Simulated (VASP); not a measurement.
# ScHg (Pm-3m) in VASP: single point with PBEsol

Aim: the single point of ScHg with PBEsol.

Everything below comes from runs of VASP 6.6.1. Logs are shortened: lines on timing, memory, paths and dates and some standing lists are left out, and cuts for length are marked.

## 1. The cell of the first run

It takes space group Pm-3m (No. 221, cubic). The conventional cell has a = 3.548 Å, b = 3.548 Å, c = 3.548 Å, α = 90.00°, β = 90.00°, γ = 90.00°. Within 4.0 Å of Sc (site symmetry m-3m) lie 8 Hg at 3.07 Å and 6 Sc at 3.55 Å. Hg (site symmetry m-3m) has 8 Sc at 3.07 Å and 6 Hg at 3.55 Å within 4.0 Å.

## 2. Single point, PBEsol (volume scaled by 1.06)

INCAR

```
SYSTEM = ScHg
PREC     = Accurate       ! precision mode
ENCUT    = 520            ! plane-wave cutoff, eV
EDIFF    = 1E-7           ! SCF threshold, eV
ISMEAR   = -1             ! smearing method
SIGMA    = 0.08           ! smearing width, eV
LREAL    = .False.        ! projectors in reciprocal space
LASPH    = .True.         ! aspherical terms in the spheres
NELM     = 100            ! most SCF steps
ALGO     = Normal         ! electronic algorithm
ISIF     = 2              ! what is computed and relaxed
LWAVE    = .False.        ! write WAVECAR
LCHARG   = .True.         ! write CHGCAR
GGA      = PS             ! functional
LELF     = .True.         ! ELF
LVHAR    = .True.       
NBANDS   = 18             ! bands
```

KPOINTS

```
regular mesh
0
Gamma
  12 12 12
  0 0 0
```

POSCAR

```
ScHg
1.0
    3.5482526220      0.0000000000      0.0000000000
    0.0000000000      3.5482526220      0.0000000000
    0.0000000000      0.0000000000      3.5482526220
Sc Hg
1 1
Direct
    0.5000000000      0.5000000000      0.5000000000
    0.0000000000      0.0000000000      0.0000000000
```

Potentials or basis: VASP PAW PBE potentials, release 64 (Sc_sv, Hg).

Launch:

```bash
cat potpaw_PBE.64/Sc_sv/POTCAR potpaw_PBE.64/Hg/POTCAR > POTCAR
mpirun -np 1 vasp_std > vasp.out
```

OUTCAR:

```text
SYSTEM = ScHg
   PREC = Accurate
   ENCUT = 520
   EDIFF = 1E-7
   ISMEAR = -1
   LREAL = .False.
   LASPH = .True.
   NELM = 100
   ISIF = 2
   GGA = PS

 ion  position               nearest neighbor table
   1  0.500  0.500  0.500-   2 3.07   2 3.07   2 3.07   2 3.07   2 3.07   2 3.07   2 3.07   2 3.07

   2  0.000  0.000  0.000-   1 3.07   1 3.07   1 3.07   1 3.07   1 3.07   1 3.07   1 3.07   1 3.07

  LATTYP: Found a simple cubic cell.
 ALAT       =     3.5482526220

  Lattice vectors:

 A1 = (   3.5482526220,   0.0000000000,   0.0000000000)
 A2 = (   0.0000000000,   3.5482526220,   0.0000000000)
 A3 = (   0.0000000000,   0.0000000000,   3.5482526220)

Analysis of symmetry for initial positions (statically):
=====================================================================
 Subroutine PRICEL returns:
 Original cell was already a primitive cell.

 Routine SETGRP: Setting up the symmetry group for a
 simple cubic supercell.

 Subroutine GETGRP returns: Found 48 space group operations
[... 9 lines left out ...]

 Routine SETGRP: Setting up the symmetry group for a
 simple cubic supercell.

 Subroutine GETGRP returns: Found 48 space group operations
[... 11 lines left out ...]
                                     Primitive cell

  volume of cell :      44.6728

  direct lattice vectors                    reciprocal lattice vectors
     3.548252622  0.000000000  0.000000000     0.281828862  0.000000000  0.000000000
     0.000000000  3.548252622  0.000000000     0.000000000  0.281828862  0.000000000
     0.000000000  0.000000000  3.548252622     0.000000000  0.000000000  0.281828862

  length of vectors
     3.548252622  3.548252622  3.548252622     0.281828862  0.281828862  0.281828862

  position of ions in fractional coordinates (direct lattice)
     0.500000000  0.500000000  0.500000000
     0.000000000  0.000000000  0.000000000

  ion indices of the primitive-cell ions
   primitive index   ion index
                 1           1
                 2           2

----------------------------------------------------------------------------------------

 KPOINTS: regular mesh

Automatic generation of k-mesh.
 Grid dimensions read from file:
 generate k-points for:   12   12   12

 Generating k-lattice:

  Cartesian coordinates                     Fractional coordinates (reciprocal lattice)
[... 48 lines left out ...]
   NGX,Y,Z   is equivalent  to a cutoff of  13.12, 13.12, 13.12 a.u.
   NGXF,Y,Z  is equivalent  to a cutoff of  26.24, 26.24, 26.24 a.u.
 SYSTEM =  ScHg
   PREC   = accura    normal or accurate (medium, high low for compatibility)
   ISTART =      0    job   : 0-new  1-cont  2-samecut
   ICHARG =      2    charge: 1-file 2-atom 10-const
   ISPIN  =      1    spin polarized calculation?
   LNONCOLLINEAR =      F non collinear calculations
   LSORBIT =      F    spin-orbit coupling
   LASPH  =      T    aspherical Exc in radial PAW
   ENCUT  =  520.0 eV  38.22 Ry    6.18 a.u.   6.60  6.60  6.60*2*pi/ulx,y,z
   NELM   =    100;   NELMIN=  2; NELMDL= -5     # of ELM steps
   EDIFF  = 0.1E-06   stopping-criterion for ELM
   LREAL  =      F    real-space projection
   EDIFFG = 0.1E-05   stopping-criterion for IOM
   NSW    =      0    number of steps for IOM
   IBRION =     -1    ionic relax: 0-MD 1-quasi-New 2-CG
   NFREE  =      0    steps in history (QN), initial steepest desc. (CG)
   ISIF   =      2    stress and relaxation
   ISYM   =      2    0-nonsym 1-usesym 2-fastsym
   POTIM  = 0.5000    time-step for ionic-motion
   TEBEG  =    0.0;   TEEND  =   0.0 temperature during run
   PSTRESS=    0.0 pullay stress
   NELECT =      23.0000    total number of electrons
   NUPDOWN=      -1.0000    fix difference up-down
   EMIN   =  10.00;   EMAX   =-10.00  energy-range for DOS
   EFERMI =   0.00;   METHOD = LEGACY
   ISMEAR =    -1;   SIGMA  =   0.08  broadening in eV -4-tet -1-fermi 0-gaus
   EFERMI_NEDOS =   21; number of points for ismear=-14 and -15
   IALGO  =     38    algorithm
   IMIX   =      4    mixing-type and parameters
     AMIX     =   0.40;   BMIX     =  1.00
     AMIX_MAG =   1.60;   BMIX_MAG =  1.00
  volume/ion in A,a.u.               =      22.34       150.73
  Fermi-wavevector in a.u.,A,eV,Ry     =   1.312108  2.479525 23.424162  1.721627
  Thomas-Fermi vector in A             =   2.442523
   LORBIT       =      0    0 simple, 1 ext, 2 COOP (PROOUT), +10 PAW based schemes
   GGA     = PS    functional components
   LHFCALC =     F    Hartree Fock is set to
   AEXX    =    0.0000 exact exchange contribution
   IVDW    =     0    specifies the selected vdW correction
   LEPSILON=     F    determine dielectric tensor
   LRPA    =     F    only Hartree local field effects (RPA)
 non-spin polarized calculation
  energy-cutoff  :      520.00
  volume of cell :       44.67
 maximum number of plane-waves:      1228
 NGX is ok and might be reduce to    28
   NGX = 13   NGY = 13   NGZ = 13

 number of electron      23.0000012 magnetization

 Free energy of the ion-electron system (eV)
  ---------------------------------------------------
  ext. energy  EPLUGINS =         0.00000000
  ---------------------------------------------------
  free energy    TOTEN  =        -8.23167747 eV

  energy without entropy =       -8.18578526  energy(sigma->0) =       -8.20873136

 E-fermi :   3.9908     XC(G=0): -10.8903

 val. band max:        3.9861720839   @ k =   0.4167   0.2500   0.1667
 cond. band min:       4.0016208231   @ k =   0.5000   0.2500   0.1667
 fundamental gap:      0.0154487392
 Fermi energy:         3.9907732481

 k-point     1 :       0.0000    0.0000    0.0000
  band No.  band energies     occupation
      1     -46.0306      2.00000
      2     -24.6862      2.00000
      3     -24.6862      2.00000
      4     -24.6862      2.00000
      5      -4.3081      2.00000
      6      -3.7652      2.00000
[... 481 lines left out ...]
      5      -3.6834      2.00000
      6      -3.5968      2.00000
[... 10 lines left out ...]
     17       8.2823      0.00000
     18      10.4859      0.00000

 [... further k-points ...]
[... 5 lines left out ...]
  --------------------------------------------------------------------------------------
  -------------------------------------------------------------------------------------
  Total       -1.4037666     -1.4037666     -1.4037666      0.0000000      0.0000000     -0.0000000
  in kB      -50.3456430    -50.3456430    -50.3456430      0.0000000      0.0000000     -0.0000000
  external PRESSURE =     -50.3456430 kB  Pullay stress =       0.0000000 kB

 VOLUME and BASIS-vectors are now :
 -----------------------------------------------------------------------------
  energy-cutoff  :      520.00
  volume of cell :       44.67
      direct lattice vectors                 reciprocal lattice vectors
     3.548252622  0.000000000  0.000000000     0.281828862  0.000000000  0.000000000
     0.000000000  3.548252622  0.000000000     0.000000000  0.281828862  0.000000000
     0.000000000  0.000000000  3.548252622     0.000000000  0.000000000  0.281828862

 POSITION                                       TOTAL-FORCE (eV/Angst)
 -----------------------------------------------------------------------------------
      1.77413      1.77413      1.77413         0.000000      0.000000      0.000000
      0.00000      0.00000      0.00000         0.000000      0.000000      0.000000
 -----------------------------------------------------------------------------------
    total drift:                                0.000000      0.000000      0.000000

  FREE ENERGIE OF THE ION-ELECTRON SYSTEM (eV)
  ---------------------------------------------------
  free  energy   TOTEN  =        -8.2316774700 eV

  energy  without entropy=       -8.1857852586  energy(sigma->0) =       -8.20873136
```

Run time: 26 s. Hardware: 1 thread of Intel Xeon 6975P-C (Granite Rapids), shared host; peak memory 0.21 GiB.

Results:

- Free energy: -8.2317 eV
- Pressure: -5.0 GPa

Levels at points of the mesh, in eV from the Fermi level:
| k point | band 10 | band 11 | band 12 | band 13 | band 14 | band 15 |
| --- | --- | --- | --- | --- | --- | --- |
| (0.00, 0.00, 0.00) | -7.02 | 0.30 | 0.30 | 2.30 | 2.30 | 2.30 |
| (0.50, 0.00, 0.00) | -5.01 | -3.71 | 0.04 | 0.78 | 0.78 | 2.12 |
| (0.50, 0.50, 0.00) | -4.01 | -0.95 | -0.95 | 0.50 | 1.90 | 1.90 |
| (0.50, 0.50, 0.50) | -1.63 | -1.63 | -1.63 | -1.05 | 2.80 | 2.80 |

Caveat: the PAW data sets were made with another functional, which shifts forces and pressure a little; spin-orbit coupling is left out, which moves the levels of the heavy elements.
